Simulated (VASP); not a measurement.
# CuSi31 (a cell with a defect) in VASP: further runs

Runs on CuSi31 (a cell with a defect). Level: PBE. Tasks: single point.

All numbers are computed with VASP 6.6.1; they aren't measurements. Logs are shortened: lines on timing, memory, paths and dates and some standing lists are left out, and cuts for length are marked.

**1. The cell of the first run**

The cell holds a defect, 32 atoms: a = 9.474 Å, b = 9.474 Å, c = 9.474 Å, α = 109.47°, β = 109.47°, γ = 109.47°.

**2. Single point, PBE, collinear spin**

Contents of INCAR:

```
ALGO = Normal ; EDIFF = 1E-6
ENCUT = 520 ; GGA = PE
GGA_COMPAT = F ; ISIF = 2
ISMEAR = -1 ; ISPIN = 2
LASPH = T ; LCHARG = T
LELF = T ; LMAXMIX = 4
LORBIT = 11 ; LREAL = Auto
LVHAR = T ; LWAVE = F
MAGMOM = 0.01 0.02 0 0 0.01 0 -0.03 0.02 0.01 0.05 -0.03 0 0.01 0 0 0.05 0 0 0 0 0.03 0.02 0 0.02 0 0 0 0.03 0.01 0 0.01 0.02 ; NBANDS = 94
NELECT = 137.0 ; NELM = 200
NUPDOWN = 1.0 ; PREC = Accurate
SIGMA = 0.01
```

Contents of KPOINTS:

```
k-points
0
Gamma
  1 1 1
```

Contents of POSCAR:

```
CuSi31
1.0
   -5.4697269702      5.4697269702      5.4697269702
    5.4697269702     -5.4697269702      5.4697269702
    5.4697269702      5.4697269702     -5.4697269702
Si Cu
31 1
Direct
    0.0000406867     -0.0001574753      0.2493342170
    0.0003976836      0.2491450667      0.0004145408
    0.0017679201      0.5007609935      0.7503104076
    0.0018561053      0.7498851710      0.5009340511
    0.2551944728      0.0051366341      0.0054524355
    0.2516957637      0.2501743918      0.7514034369
    0.2534410185      0.4910667241      0.4921316813
    0.2520453623      0.7510291294      0.2506676682
    0.5010140662     -0.0050262304      0.7493832964
    0.5010385195      0.2615892431      0.5093804242
    0.5013910874      0.5088396505      0.2615349895
    0.5009193739      0.7493069917     -0.0048296918
    0.7499972683      0.0002037672      0.4996680949
    0.7467224110      0.2509350095      0.2511349035
    0.7502673718      0.4994036082      0.0005555204
    0.7485124070      0.7385146703      0.7391870933
    0.0009138141      0.0001084788      0.5003712479
   -0.0043793035      0.2502160574      0.2505727625
    0.0010033582      0.5000874754      0.0004162643
    0.0063712179      0.7554933343      0.7557388015
    0.2559613519      0.0056019496      0.2573518032
    0.2560934515      0.2570078636      0.0058795767
    0.2493126256      0.4980168446      0.7436149892
    0.2496192600      0.7429389373      0.4984624407
    0.5009600562      0.0001618674      0.0002688342
    0.5010123748      0.2447419271      0.7504276634
    0.5010292286      0.7498152123      0.2446560664
    0.7524346445     -0.0055585826      0.7498171840
    0.7460206470      0.2507344049      0.5023214451
    0.7461703395      0.5020778837      0.2506717982
    0.7523658051      0.7494718606     -0.0050999838
    0.5007750408      0.5002428016      0.4999517543
```

Potentials or basis: VASP PAW PBE potentials, release 64 (Si, Cu).

On the command line:

```console
$ cat potpaw_PBE.64/Si/POTCAR potpaw_PBE.64/Cu/POTCAR > POTCAR
$ mpirun -np 1 vasp_gam > vasp.out
```

OUTCAR:

```text
EDIFF = 1E-6
   ENCUT = 520
   GGA = PE
   ISIF = 2
   ISMEAR = -1
   ISPIN = 2
   LASPH = T
   LORBIT = 11
   LREAL = Auto
   NELECT = 137.0
   NELM = 200
   NUPDOWN = 1.0
   PREC = Accurate

 ion  position               nearest neighbor table
   1  0.000  1.000  0.249-  17 2.37  31 2.38  21 2.38  18 2.38
   2  0.000  0.249  0.000-  19 2.38  28 2.38  22 2.38  18 2.38
   3  0.002  0.501  0.750-  19 2.37  23 2.38  29 2.38  20 2.38
   4  0.002  0.750  0.501-  17 2.38  24 2.38  30 2.38  20 2.38
   5  0.255  0.005  0.005-  25 2.36  20 2.36  22 2.38  21 2.38
   6  0.252  0.250  0.751-  17 2.37  22 2.38  23 2.38  26 2.38
[... 24 lines left out ...]
  31  0.752  0.749  0.995-   1 2.38  16 2.38  15 2.38  12 2.38
  32  0.501  0.500  0.500-  11 2.29   7 2.29  16 2.29  10 2.29

  LATTYP: Found a body centered cubic cell.
 ALAT       =    10.9394539404

  Lattice vectors:

 A1 = (  -5.4697269702,   5.4697269702,   5.4697269702)
 A2 = (   5.4697269702,  -5.4697269702,   5.4697269702)
 A3 = (   5.4697269702,   5.4697269702,  -5.4697269702)

Analysis of symmetry for initial positions (statically):
=====================================================================
 Subroutine PRICEL returns:
 Original cell was already a primitive cell.

 Routine SETGRP: Setting up the symmetry group for a
 body centered cubic supercell.

 Subroutine GETGRP returns: Found  1 space group operations
 (whereof  1 operations were pure point group operations)
 out of a pool of 48 trial point group operations.

The static configuration has the point symmetry C_1 .

Analysis of symmetry for dynamics (positions and initial velocities):
=====================================================================
 Subroutine PRICEL returns:
 Original cell was already a primitive cell.

 Routine SETGRP: Setting up the symmetry group for a
 body centered cubic supercell.

 Subroutine GETGRP returns: Found  1 space group operations
 (whereof  1 operations were pure point group operations)
 out of a pool of 48 trial point group operations.

The dynamic configuration has the point symmetry C_1 .

Analysis of structural, dynamic, and magnetic symmetry:
=====================================================================
 Subroutine PRICEL returns:
 Original cell was already a primitive cell.

 Routine SETGRP: Setting up the symmetry group for a
 body centered cubic supercell.

 Subroutine GETGRP returns: Found  1 space group operations
 (whereof  1 operations were pure point group operations)
 out of a pool of 48 trial point group operations.

The overall configuration has the point symmetry C_1 .

 Subroutine INISYM returns: Found  1 space group operations
 (whereof  1 operations are pure point group operations),
 and found     1 'primitive' translations

----------------------------------------------------------------------------------------

                                     Primitive cell

  volume of cell :     654.5713

  direct lattice vectors                    reciprocal lattice vectors
    -5.469726970  5.469726970  5.469726970     0.000000000  0.091412241  0.091412241
     5.469726970 -5.469726970  5.469726970     0.091412241  0.000000000  0.091412241
     5.469726970  5.469726970 -5.469726970     0.091412241  0.091412241  0.000000000

  length of vectors
     9.473845016  9.473845016  9.473845016     0.129276431  0.129276431  0.129276431

  position of ions in fractional coordinates (direct lattice)
     0.000040687  0.999842525  0.249334217
     0.000397684  0.249145067  0.000414541
     0.001767920  0.500760994  0.750310408
     0.001856105  0.749885171  0.500934051
     0.255194473  0.005136634  0.005452435
     0.251695764  0.250174392  0.751403437
[... 24 lines left out ...]
     0.752365805  0.749471861  0.994900016
     0.500775041  0.500242802  0.499951754

  ion indices of the primitive-cell ions
   primitive index   ion index
                 1           1
                 2           2
                 3           3
                 4           4
                 5           5
                 6           6
[... 24 lines left out ...]
                31          31
                32          32

----------------------------------------------------------------------------------------

 KPOINTS: k-points

Automatic generation of k-mesh.
 Grid dimensions read from file:
 generate k-points for:    1    1    1

 Generating k-lattice:

  Cartesian coordinates                     Fractional coordinates (reciprocal lattice)
     0.000000000  0.091412241  0.091412241     1.000000000  0.000000000  0.000000000
     0.091412241  0.000000000  0.091412241     0.000000000  1.000000000  0.000000000
     0.091412241  0.091412241  0.000000000     0.000000000  0.000000000  1.000000000

  Length of vectors
     0.129276431  0.129276431  0.129276431

  Shift w.r.t. Gamma in fractional coordinates (k-lattice)
     0.000000000  0.000000000  0.000000000

 Subroutine IBZKPT returns following result:
 ===========================================

 Found      1 irreducible k-points:

 Following reciprocal coordinates:
            Coordinates               Weight
  0.000000  0.000000  0.000000      1.000000
   k-points           NKPTS =      1   k-points in BZ     NKDIM =      1   number of bands    NBANDS=     94
   number of dos      NEDOS =    301   number of ions     NIONS =     32
   total plane-waves  NPLWV = 343000
   dimension x,y,z NGX =    70 NGY =   70 NGZ =   70
   dimension x,y,z NGXF=   140 NGYF=  140 NGZF=  140
   ions per type =              31   1
   NGX,Y,Z   is equivalent  to a cutoff of  12.28, 12.28, 12.28 a.u.
   NGXF,Y,Z  is equivalent  to a cutoff of  24.57, 24.57, 24.57 a.u.
 SYSTEM =  unknown system
   PREC   = accura    normal or accurate (medium, high low for compatibility)
   ISTART =      0    job   : 0-new  1-cont  2-samecut
   ICHARG =      2    charge: 1-file 2-atom 10-const
   ISPIN  =      2    spin polarized calculation?
   LNONCOLLINEAR =      F non collinear calculations
   LSORBIT =      F    spin-orbit coupling
   LASPH  =      T    aspherical Exc in radial PAW
   ENCUT  =  520.0 eV  38.22 Ry    6.18 a.u.  17.62 17.62 17.62*2*pi/ulx,y,z
   NELM   =    200;   NELMIN=  2; NELMDL= -5     # of ELM steps
   EDIFF  = 0.1E-05   stopping-criterion for ELM
   LREAL  =      T    real-space projection
   EDIFFG = 0.1E-04   stopping-criterion for IOM
   NSW    =      0    number of steps for IOM
   IBRION =     -1    ionic relax: 0-MD 1-quasi-New 2-CG
   NFREE  =      0    steps in history (QN), initial steepest desc. (CG)
   ISIF   =      2    stress and relaxation
   ISYM   =      2    0-nonsym 1-usesym 2-fastsym
   POTIM  = 0.5000    time-step for ionic-motion
   TEBEG  =    0.0;   TEEND  =   0.0 temperature during run
   PSTRESS=    0.0 pullay stress
   NELECT =     137.0000    total number of electrons
   NUPDOWN=       1.0000    fix difference up-down
   EMIN   =  10.00;   EMAX   =-10.00  energy-range for DOS
   EFERMI =   0.00;   METHOD = LEGACY
   ISMEAR =    -1;   SIGMA  =   0.01  broadening in eV -4-tet -1-fermi 0-gaus
   EFERMI_NEDOS =   21; number of points for ismear=-14 and -15
   IALGO  =     38    algorithm
   IMIX   =      4    mixing-type and parameters
     AMIX     =   0.40;   BMIX     =  1.00
     AMIX_MAG =   1.60;   BMIX_MAG =  1.00
  volume/ion in A,a.u.               =      20.46       138.04
  Fermi-wavevector in a.u.,A,eV,Ry     =   0.971992  1.836799 12.854356  0.944769
  Thomas-Fermi vector in A             =   2.102254
   LORBIT       =     11    0 simple, 1 ext, 2 COOP (PROOUT), +10 PAW based schemes
   GGA     = PE    functional components
   LHFCALC =     F    Hartree Fock is set to
   AEXX    =    0.0000 exact exchange contribution
   IVDW    =     0    specifies the selected vdW correction
   LEPSILON=     F    determine dielectric tensor
   LRPA    =     F    only Hartree local field effects (RPA)
 spin polarized calculation
  energy-cutoff  :      520.00
  volume of cell :      654.57
 maximum number of plane-waves:      8775
 NGX is ok and might be reduce to    70
   NGX = 35   NGY = 35   NGZ = 35

 number of electron     137.0000013 magnetization       1.0000021

 Free energy of the ion-electron system (eV)
  ---------------------------------------------------
  ext. energy  EPLUGINS =         0.00000000
  ---------------------------------------------------
  free energy    TOTEN  =      -153.67166589 eV

  energy without entropy =     -153.65996585  energy(sigma->0) =     -153.66581587

 E-fermi :   6.2713     XC(G=0):  -9.3803

 val. band max:        6.2722840295   @ k =   0.0000   0.0000   0.0000
 cond. band min:       6.3080361426   @ k =   0.0000   0.0000   0.0000
 fundamental gap:      0.0357521131
 Fermi energy:         6.2877719679

 spin component 1

 k-point     1 :       0.0000    0.0000    0.0000
  band No.  band energies     occupation
      1      -6.2545      1.00000
      2      -4.4077      1.00000
      3      -4.4057      1.00000
      4      -4.3332      1.00000
      5      -4.3270      1.00000
      6      -4.3261      1.00000
[... 72 lines left out ...]
     79       7.9423      0.00000
     80       7.9448      0.00000
 Fermi energy:         6.2713330082

 spin component 2

 k-point     1 :       0.0000    0.0000    0.0000
  band No.  band energies     occupation
      1      -6.2296      1.00000
      2      -4.3908      1.00000
      3      -4.3784      1.00000
      4      -4.3071      1.00000
      5      -4.3041      1.00000
      6      -4.3026      1.00000
[... 72 lines left out ...]
     79       7.9566      0.00000
     80       7.9573      0.00000
 [bands above 80 left out]

------------------------ aborting loop because EDIFF is reached ----------------------------------------

  FORCE on cell =-STRESS in cart. coord.  units (eV):
  Direction    XX          YY          ZZ          XY          YZ          ZX
  --------------------------------------------------------------------------------------
  -------------------------------------------------------------------------------------
  Total       14.2523438     22.7616177     22.7317630      0.0948573     -0.0550532     -0.2389969
  in kB       34.8850970     55.7130291     55.6399543      0.2321797     -0.1347523     -0.5849865
  external PRESSURE =      48.7460268 kB  Pullay stress =       0.0000000 kB

 VOLUME and BASIS-vectors are now :
 -----------------------------------------------------------------------------
  energy-cutoff  :      520.00
  volume of cell :      654.57
      direct lattice vectors                 reciprocal lattice vectors
    -5.469726970  5.469726970  5.469726970     0.000000000  0.091412241  0.091412241
     5.469726970 -5.469726970  5.469726970     0.091412241  0.000000000  0.091412241
     5.469726970  5.469726970 -5.469726970     0.091412241  0.091412241  0.000000000

 POSITION                                       TOTAL-FORCE (eV/Angst)
 -----------------------------------------------------------------------------------
      6.83243     -4.10485      4.10530         0.132149     -0.058443      0.077496
      1.36285     -1.35831      1.36266         0.133656      0.064070     -0.068543
      6.83335      1.37464     -1.35530         0.129635     -0.068481      0.064063
      6.83149     -1.35154      1.37185         0.136713      0.064147     -0.067777
     -1.33792      1.39757      1.39412        -0.026144      0.000253     -0.013000
      4.10165      4.11829     -1.36488        -0.133980      0.072062      0.066066
[... 24 lines left out ...]
      5.42600      5.45766      2.77281        -0.085577      0.030233     -0.066139
      2.73169      2.73751      2.74069         0.008836     -0.000079     -0.004938
 -----------------------------------------------------------------------------------
    total drift:                                0.000010     -0.005001      0.001097

  FREE ENERGIE OF THE ION-ELECTRON SYSTEM (eV)
  ---------------------------------------------------
  free  energy   TOTEN  =      -153.6716658925 eV

  energy  without entropy=     -153.6599658476  energy(sigma->0) =     -153.66581587

 total charge

# of ion       s       p       d       tot
------------------------------------------
    1        0.741   0.950   0.000   1.691
    2        0.741   0.950   0.000   1.691
    3        0.741   0.951   0.000   1.692
    4        0.741   0.950   0.000   1.691
    5        0.741   0.958   0.000   1.699
    6        0.741   0.950   0.000   1.692
[... 24 lines left out ...]
   31        0.744   0.945   0.000   1.689
   32        0.505   0.552   9.084  10.141
--------------------------------------------------
tot         23.571  29.936   9.084  62.590

 magnetization (x)

# of ion       s       p       d       tot
------------------------------------------
    1        0.000   0.008   0.000   0.008
    2        0.000   0.008   0.000   0.008
    3        0.000   0.008   0.000   0.008
    4        0.000   0.008   0.000   0.008
    5        0.001   0.002   0.000   0.002
    6        0.000   0.007   0.000   0.007
[... 24 lines left out ...]
   31        0.002   0.012   0.000   0.014
   32       -0.001   0.035   0.080   0.114
--------------------------------------------------
tot          0.059   0.300   0.080   0.438
```

Wall time 13 min (1 thread of Intel Xeon 6975P-C (Granite Rapids), shared host); peak memory 0.97 GiB.

What came out:

- Free energy: -153.6717 eV
- Largest force: 0.342 eV/Å
- Net moment: 1.00 μB per cell
- Site moments: Si +0.01, +0.00, +0.03, +0.04, -0.00, -0.01 (each value once); Cu +0.11 μB
- Valence electrons inside the program's atomic spheres: Si 1.69, 1.70, 1.71 (each value once); Cu 10.14

Forces in eV/Å, atoms in the order of the input:
```
Si   0.132 -0.058  0.077
Si   0.134  0.064 -0.069
Si   0.130 -0.068  0.064
Si   0.137  0.064 -0.068
Si  -0.026  0.000 -0.013
Si  -0.134  0.072  0.066
Si  -0.229 -0.187 -0.171
Si  -0.133  0.075  0.060
Si   0.027  0.002  0.004
Si   0.226  0.170 -0.171
Si   0.223 -0.189  0.177
Si   0.029  0.004 -0.004
Si  -0.134 -0.060 -0.078
Si  -0.027  0.007  0.008
Si  -0.128 -0.065 -0.068
Si  -0.225  0.171  0.178
Si  -0.002 -0.007  0.004
Si   0.165  0.019  0.014
Si   0.000 -0.006  0.006
Si   0.170 -0.019 -0.018
Si   0.084 -0.062 -0.027
Si   0.075 -0.030 -0.068
Si  -0.078  0.079 -0.032
Si  -0.078 -0.033  0.069
Si  -0.004 -0.006  0.003
Si  -0.174 -0.032  0.022
Si  -0.156  0.015 -0.013
Si  -0.082 -0.058  0.030
Si   0.083  0.025  0.061
Si   0.072  0.081  0.027
Si  -0.086  0.030 -0.066
Cu   0.009  0.000 -0.005
```

Caveat: the k points lie up to 0.81 Å⁻¹ apart; the cell carries a net charge on a neutralising background, which shifts energy and pressure; the cell is charged against a uniform background, so pressure and absolute levels hang on convention; the total moment is fixed, so each spin has its own Fermi level.

**3. Single point, PBE, collinear spin**

Contents of INCAR:

```
PREC = Accurate
ENCUT = 520
EDIFF = 1E-6
ISMEAR = -1
SIGMA = 0.01
LREAL = Auto
LASPH = True
NELM = 200
ALGO = Normal
ISIF = 2
LWAVE = False
LCHARG = False
ISPIN = 2
MAGMOM = 0.02 0.02 -0.01 -0.01 0.01 0.02 -0.1 0.02 0.02 0.1 0.1 0.02 0.01 -0.01 0.01 0.1 0.01 0 0.01 -0.01 0.03 0.03 0 0 0.01 0.03 0.03 0.03 -0.01 -0.01 0.03 0.09
LORBIT = 11
NUPDOWN = 1.0
LMAXMIX = 4
GGA = PE
NBANDS = 94
GGA_COMPAT = False
```

Contents of KPOINTS:

```
regular mesh
0
Gamma
  1 1 1
```

Contents of POSCAR:

```
CuSi31
1.0
   -5.4697269702      5.4697269702      5.4697269702
    5.4697269702     -5.4697269702      5.4697269702
    5.4697269702      5.4697269702     -5.4697269702
Si Cu
31 1
Direct
    0.0010133993      0.0012077988      0.2505378506
    0.0017772714      0.2516963761      0.0015632166
   -0.0010888905      0.5005897075      0.7499905796
   -0.0005953463      0.7503477363      0.5000236834
    0.2503028203      0.0011810020      0.0007005191
    0.2503327189      0.2507929612      0.7497183344
    0.2517072118      0.5014291501      0.5025060843
    0.2505895601      0.7495513203      0.2504828375
    0.5003595797      0.0004127076      0.7499989032
    0.4995022634      0.2517357733      0.4994295073
    0.5016249174      0.5003586014      0.2519799141
    0.5002141878      0.7505708312      0.0000363074
    0.7498700589      0.0000197230      0.5002422023
    0.7500756716      0.2509432317      0.2503484582
    0.7500762410      0.5007231189     -0.0009994531
    0.7478226081      0.7496585103      0.7486362310
    0.0001129728      0.0006514870      0.5000844899
    0.0017017411      0.2515525961      0.2513611050
    0.0001523228      0.5006047928      0.0001379888
   -0.0012735831      0.7502956990      0.7496646695
    0.2505702266      0.0003379760      0.2503942709
    0.2513385871      0.2514285773      0.0009101463
    0.2497458306      0.5007868143      0.7507520404
    0.2504551629      0.7502801407      0.5005535420
    0.5001103401      0.0006002478      0.0000421936
    0.5000814218      0.2509719708      0.7492925336
    0.5005026903      0.7496625100      0.2505102827
    0.7506506517      0.0009850526      0.7506920415
    0.7493479552      0.2506444025      0.4998897159
    0.7502646623      0.5005534918      0.2493452803
    0.7498641213      0.7506210304     -0.0005603069
    0.5002147899      0.5003544178      0.4990884345
```

Potentials or basis: VASP PAW PBE potentials, release 64 (Si, Cu).

On the command line:

```console
$ cat potpaw_PBE.64/Si/POTCAR potpaw_PBE.64/Cu/POTCAR > POTCAR
$ mpirun -np 1 vasp_gam > vasp.out
```

It took 3.8 min on 1 thread of Intel Xeon 6975P-C (Granite Rapids), shared host; peak memory 0.93 GiB.

It converged, with:

* Free energy: -166.1037 eV
* Pressure: 0.4 GPa
* Largest force: 0.239 eV/Å
* Net moment: 1.00 μB per cell
* Site moments: Si +0.02, -0.01, +0.01, -0.10, +0.09, +0.00 (each value once); Cu +0.10 μB
* Valence electrons inside the program's atomic spheres: Si 1.68, 1.66, 1.67, 1.69 (each value once); Cu 10.03

Forces on the atoms (eV/Å):
```
Si   0.020  0.033  0.060
Si   0.027  0.074  0.019
Si   0.028 -0.042 -0.030
Si   0.027 -0.023 -0.056
Si   0.069  0.030  0.009
Si  -0.009 -0.018  0.053
Si  -0.129  0.147  0.134
Si  -0.012  0.075 -0.023
Si  -0.051  0.032 -0.020
Si   0.135 -0.139  0.138
Si   0.132  0.147 -0.134
Si  -0.047 -0.021  0.015
Si  -0.006  0.031 -0.061
Si   0.062 -0.020 -0.023
Si  -0.011 -0.043  0.016
Si  -0.130 -0.136 -0.138
Si  -0.008 -0.008 -0.004
Si   0.008  0.044  0.039
Si  -0.007 -0.027  0.006
Si   0.008 -0.051 -0.036
Si   0.026  0.015  0.038
Si   0.021  0.038  0.017
Si  -0.032 -0.045  0.035
Si  -0.037  0.039 -0.019
Si   0.000 -0.005  0.007
Si  -0.036 -0.046  0.040
Si  -0.024  0.039 -0.028
Si  -0.039  0.022 -0.034
Si   0.025 -0.046 -0.017
Si   0.016 -0.032 -0.022
Si  -0.040 -0.051  0.037
Cu   0.016 -0.013 -0.018
```

Stress tensor (GPa, compression positive):
```
 0.56  0.02 -0.09
 0.02  0.26 -0.07
-0.09 -0.07  0.46
```

Caveat: the k points lie up to 0.81 Å⁻¹ apart; the total moment is fixed, so each spin has its own Fermi level.
